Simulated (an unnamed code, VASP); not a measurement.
# Cross-check of WS2 (Tungstenite) between VASP and the unnamed code, part 2 of 2

Wanted: the spread between two codes on one cell, functional and k mesh. The two relaxations start from unlike cells of this crystal (the structure described is the unnamed code's start), so only their ends are compared.

VASP 6.6.1 and the unnamed code.

So far: Set-up; VASP: relaxation of cell and atoms, BLYP.

**3. The unnamed code: relaxation of cell and atoms, BLYP**

Level of this step: the unnamed code beside VASP: Kohn-Sham DFT, plane waves, BLYP (unnamed code).

The unnamed code runs on its default PAW (the set named soft_2) files.

Its own start cell and the same functional (in two slightly different forms), mesh and smearing now go to the unnamed code, which takes its cutoff from its data sets.

File input.yaml:

```yaml
crystal:
  lattice:
    - [3.1532, 0.0, 0.0]
    - [-1.5766, 2.7307513032, 0.0]
    - [0.0, 0.0, 12.323]
  atoms:
    - { symbol: W, position: [0.3333333333, 0.6666666667, 0.25] }
    - { symbol: W, position: [0.6666666667, 0.3333333333, 0.75] }
    - { symbol: S, position: [0.3333333333, 0.6666666667, 0.6225] }
    - { symbol: S, position: [0.6666666667, 0.3333333333, 0.1225] }
    - { symbol: S, position: [0.3333333333, 0.6666666667, 0.8775] }
    - { symbol: S, position: [0.6666666667, 0.3333333333, 0.3775] }
kpoints:
  mp_grid: { grid: [9, 9, 2] }
hamiltonian:
  xc: blyp
scf:
  occupations: { method: gaussian, width: 0.02 }
output:
  forces: true
  stress: true
  eigenvalues: true
relax:
  adjacent_minimum: "off"
  f_tol: 0.005
  max_steps: 60
  cell: { stress_tol: 0.03 }
```

Command:

```
$ dft run input.yaml --threads 4 --pin off --max-ram 16384MiB --backend cpu --events-out ev --progress --plain --runs-dir out
```

Numbers of over 12 decimals in the logs are rounded to 6 here.

Output:

```text
Engine: dft, aarch64-unknown-linux-gnu
Pseudopotentials: kind: paw
Pseudopotential: W, paw, valence charge 14, recommended cutoff 420 eV (normal), W.paw
Pseudopotential: S, paw, valence charge 6, recommended cutoff 420 eV (normal), S.paw
Functional definition: BLYP
  parameter beta = 0.0042
  parameter a = 0.04918
  parameter b = 0.132
  parameter c = 0.2533
  parameter d = 0.349
  exchange = b88_x(beta = beta)
  correlation = lyp_c(a = a, b = b, c = c, d = d)
Crystal: 6 atoms, lattice volume = 106.108 Å³
Basis set: ecut = 420 eV, 2057 PW (Γ), exchange–correlation on 48×48×180 points (8 copies of the dense FFT grid, shifted against one another)
Bands: 32, of which v1, the nominal top of the filled ones, is band 26 counted from 1 (25 counted from 0)
Symmetry: 24 space group operations
Space group: P63/mmc (ITA 194), of the structure as read, at distance tolerance 4.7e-5 Å
k-points: 24 of 162
Non-local potential: W, projectors of the file, l = 0: 3, l = 1: 2, l = 2: 2, l = 3: 1
Non-local potential: S, projectors of the file, l = 0: 2, l = 1: 2, l = 2: 2
PAW form: soft (Blöchl's): semilocal exchange-correlation on the pseudo side does not see the compensation charge
PAW frozen core: W, regenerated for the run's functional, and the local potential with it (the file was generated under x = pbe(κ = 0.804, μ = 0.219515), c = pbe(β = 0.066725))
PAW frozen core: S, regenerated for the run's functional, and the local potential with it (the file was generated under x = pbe(κ = 0.804, μ = 0.219515), c = pbe(β = 0.066725))
PAW one-centre angular grid: W, 590 points (default); XC on 64 Gauss nodes
PAW one-centre angular grid: S, 110 points (default); XC on 64 Gauss nodes
Initial density: superposition of atomic densities (neutral atoms: chi_scale 0, normalization atom), corrected by the library's trained network
Initial wavefunctions: pseudopotential atomic-orbital guess
Functional: x = b88, c = lyp
SCF iter   1: F=—  HF=-24448.614774 eV  |F-HF|=—  |Δ(HF+E_count)|=         —  Δρ=1.10e-2  dr2=1.31e-1  ethr=1.77e-3  ⟨swp⟩=6.3  Hψ=3593  notcnv=0
preconditioner: auto → Resta (q_TF=auto, 2.423 Å⁻¹)  ε∞=7.6  [insulator: Δε(μ)=1.116 eV  Ē_g=8.427 eV  σ=0.020 eV  W_gap=1.00  n_scr=26 (ndim 8)  ℏωp=21.6 eV  f_vac=0.016  D(μ)=0.00/eV (n_scr^D=0)  ε∞_Penn≈7.6]
SCF iter   2: F=—  HF=-24448.589906 eV  |F-HF|=—  |Δ(HF+E_count)|=   2.49e-2  Δρ=5.61e-3  dr2=2.78e-2  ethr=2.53e-4  ⟨swp⟩=2.9  Hψ=1426  notcnv=0  defer=35
SCF iter   3: F=—  HF=-24448.586230 eV  |F-HF|=—  |Δ(HF+E_count)|=   3.68e-3  Δρ=2.00e-3  dr2=6.97e-3  ethr=5.35e-5  ⟨swp⟩=3.0  Hψ=1331  notcnv=0  defer=35
SCF iter   4: F=—  HF=-24448.585599 eV  |F-HF|=—  |Δ(HF+E_count)|=   6.31e-4  Δρ=4.45e-4  dr2=1.92e-4  ethr=1.34e-5  ⟨swp⟩=2.1  Hψ=1071  notcnv=0  defer=35
SCF iter   5: F=—  HF=-24448.585653 eV  |F-HF|=—  |Δ(HF+E_count)|=   5.36e-5  Δρ=7.48e-5  dr2=6.27e-6  ethr=3.69e-7  ⟨swp⟩=2.0  Hψ=1142  notcnv=0  defer=35
SCF iter   6: F=—  HF=-24448.585807 eV  |F-HF|=—  |Δ(HF+E_count)|=   1.54e-4  Δρ=2.06e-5  dr2=6.06e-7  ethr=1.21e-8  ⟨swp⟩=2.4  Hψ=1187  notcnv=0  defer=35
SCF iter   7: F=-24448.585807 eV  HF=-24448.585807 eV  |F-HF|=2.23e-8  |Δ(HF+E_count)|=   1.19e-7  Δρ=4.62e-6  dr2=4.84e-8  ethr=1.92e-10  ⟨swp⟩=9.5  Hψ=3626  notcnv=0
SCF 1 converged in 7 iterations: F = -24448.585807 eV  dr2 = 4.84e-8
  greatest PAW one-centre occupation: 1.000 electrons in one spin orbital (limit 2), on the W atom at site 1 (counted from 0), in its partial waves of l = 0
relax step   1: F+E_penalty+E_count = -24448.58580701 eV  Δ(F+E_penalty+E_count) = +0.000e0 eV  max|allowed force component| = 4.929e-1 eV/Å  Δτ_max = 0.0000 Å  P = +11.991 GPa  Ω = 106.108 Å³  (7 SCF iters, dr2 threshold 1.00e-7 eV, accepted)
[...]
relax step  27: F+E_penalty+E_count = -24449.12631364 eV  Δ(F+E_penalty+E_count) = +3.906e-5 eV  max|allowed force component| = 7.133e-4 eV/Å  Δτ_max = 0.0019 Å  P = +0.002 GPa  Ω = 180.835 Å³  energy of the carried Pulay correction = -1.548e-3 eV  (6 SCF iters, dr2 threshold 1.02e-8 eV, accepted)
[...]
relax step  28: F+E_penalty+E_count = -24449.12627428 eV  Δ(F+E_penalty+E_count) = +3.936e-5 eV  max|allowed force component| = 4.124e-4 eV/Å  Δτ_max = 0.0014 Å  P = -0.002 GPa  Ω = 181.108 Å³  energy of the carried Pulay correction = -1.588e-3 eV  (8 SCF iters, accepted)
[...]
relax step  29: F+E_penalty+E_count = -24449.12825481 eV  Δ(F+E_penalty+E_count) = -1.981e-3 eV  max|allowed force component| = 1.192e-4 eV/Å  Δτ_max = 0.0000 Å  P = -0.002 GPa  Ω = 181.108 Å³  stress off target by 2.02e-2 GPa  SCF on the basis re-selected at this cell (its energy is not comparable with the rows above)  (8 SCF iters)
basis re-selected at this cell: Δ(F+E_penalty+E_count) = -1.981e-3 eV, ΔP = +0.000 GPa vs the last step (what re-selecting the basis moved, of the pressure what is left beyond the Pulay correction that the steps carried, after the strain that the cell walked since its last selection, with what the two solves' SCF thresholds leave and, on support functions, any second-order correction that the steps lacked; it is no measure of the basis error at this ecutwfc). The dense FFT grid was sized anew with the basis: this SCF ran on 24×24×135 points, the steps before it on 24×24×125, so part of this shift can come from that change (see relax.cell in the input reference). [rest of the remark cut]
SCF converged after 8 iterations
Free energy (F): -24449.128255 eV
Harris-Foulkes:  -24449.128255 eV  (|F-HF|=6.48e-10)
Internal energy: -24449.128255 eV  (E = F + TS)
E sigma→0 (E₀):  -24449.128255 eV
Fermi energy:    5.326444 eV
--- Per-component energies (eV) ---
  E_band       = -710.403236
  E_kinetic    = 1328.494683
  E_local      = -9490.119216  (includes V_loc(G=0)·N_el)
  E_nonlocal   = 117.617781
  E_hartree    = 4206.395072
  E_xc         = -910.209404
  E_vxc        = -808.173023  (∫ρ·V_xc dr)
  E_paw        = -19604.529181  (= ΣΔE_a)
  E_vpaw       = -271.013678  (= ΣTr[D̂ρ^β])
  E_aug_tail   = -0.000104  (compensation charges beyond the density's cutoff)
  E_ewald      = -97.229016
  E_core_change = 0.451128  (= ΣΔE_core)
  E_smearing   = -0.000000  (= −TS)
  E_closure    = 0.000000  (closes the sum)
  Σ components = -24449.128255   (vs F -24449.128255, Δ=0.00e0)
--- Forces (eV/Å), atoms counted from 1 ---
  atom   1  W      0.00000000    -0.00000000     0.00000000
  atom   2  W     -0.00000000     0.00000000    -0.00000000
  atom   3  S      0.00000000    -0.00000000    -0.00011916
  atom   4  S      0.00000000     0.00000000    -0.00011916
  atom   5  S     -0.00000000    -0.00000000     0.00011916
  atom   6  S     -0.00000000     0.00000000     0.00011916
  max |Σ_I F_I| component: 8.10e-18 eV/Å
--- Stress (GPa, compression-positive) ---
       -0.012764       0.000000       0.000000
        0.000000      -0.012764      -0.000000
        0.000000      -0.000000       0.020160
  P = ⅓ Tr σ = -0.0018 GPa (-0.018 kbar)
--- Band table (eV; the first three rows and the last of 24) ---
  k-point 0: bands = [... 22 lower, 2.7884, 2.7884, 4.5826, 4.6147, 7.1743, 7.1743, 7.1743, 7.1743, ... 2 higher]
  k-point 1: bands = [... 22 lower, 2.7884, 2.7884, 4.5988, 4.5988, 7.1743, 7.1743, 7.1743, 7.1743, ... 2 higher]
  k-point 2: bands = [... 22 lower, 3.1350, 3.1505, 4.4499, 4.4694, 6.9365, 6.9735, 7.0521, 7.0639, ... 2 higher]
  k-point 23: bands = [... 22 lower, 2.2596, 2.2596, 4.4558, 4.4558, 6.0388, 6.0388, 7.8335, 7.8335, ... 2 higher]
--- Relaxed structure (25 steps of the walk, 25 accepted, 4 SCFs on fresh bases) ---
  F+E_penalty+E_count = -24449.12825481 eV   max|allowed force component| = 1.192e-4 eV/Å   (the final SCF, on the basis selected at the relaxed cell)
  cell:  # Å, volume = 181.1079 Å³
    - [3.261019, 0, -3.6758652301401846e-17]
    - [-1.630510, 2.824126, 1.8379326150700914e-17]
    - [-1.4365624518307146e-16, 0, 19.665274]
  atoms:
    - { symbol: W, position: [0.333333, 0.666667, 0.25] }
    - { symbol: W, position: [0.666667, 0.333333, 0.75] }
    - { symbol: S, position: [0.333333, 0.666667, 0.670085] }
    - { symbol: S, position: [0.666667, 0.333333, 0.170085] }
    - { symbol: S, position: [0.333333, 0.666667, 0.829915] }
    - { symbol: S, position: [0.666667, 0.333333, 0.329915] }
```

Wall time 55 s (4 threads of Arm Neoverse V1, shared host); peak memory 0.58 GiB.

**4. Side by side**

Known differences besides the potentials themselves: the data sets hold 52 valence electrons in the unnamed code (on its default PAW (the set named soft_2) files) and 36 in VASP; the cutoff is 420 eV in the unnamed code and 600 eV in VASP; the unnamed code makes its cores anew for this functional, VASP keeps those of its PBE data sets; VASP's log shows a relativistic correction to its local exchange, the unnamed code's none; the unnamed code adds a Pulay correction to the stress that steers its cell, VASP none. Total energies have different zeros and are not compared.

Both answers:

```csv
quantity,unnamed code,VASP,difference
volume (Å³),181.11,165.01,+9.76 %
"edge a after relaxation, in the typed setting (Å)",3.261,3.259,+0.06 %
"edge c after relaxation, in the typed setting (Å)",19.665,17.939,+9.62 %
```

**5. Outcome**

- difference in volume (relaxation of cell and atoms, BLYP): 9.8 %

In words: The difference in volume is 9.8 % (relaxation of cell and atoms, BLYP), beyond the 1.2 % picked in this series as the mark of a large difference, as far as the stopping tolerances let one tell. The data sets hold unlike numbers of valence electrons (52 in the unnamed code and 36 in VASP), so part of the differences may come from the potentials. The two walks of the relaxation of cell and atoms, BLYP pair probably ended in different structures or states, so their differences don't measure the programs' agreement. What causes the difference of the relaxation of cell and atoms, BLYP pair stays open here. 2 further pairs of this series are not shown here. Such differences can come from data sets, numerical settings and the points named under the comparisons, not from the functional's error against experiment.

[Lines on the potential files, build, host, timing and source positions are cut from VASP's logs without a mark.]

[Logs are printed without paths, hosts, clocks, repeated set-up lines and the standing remarks that a program may print on its own settings, such as how far it seeks lower states.]

[Hosts, paths, dates, database ids (printed as entryN), source tags and the programs' standing remarks are cut or masked in the printed files.]

[VASP runs that did not converge can be left out without a line of their own.]
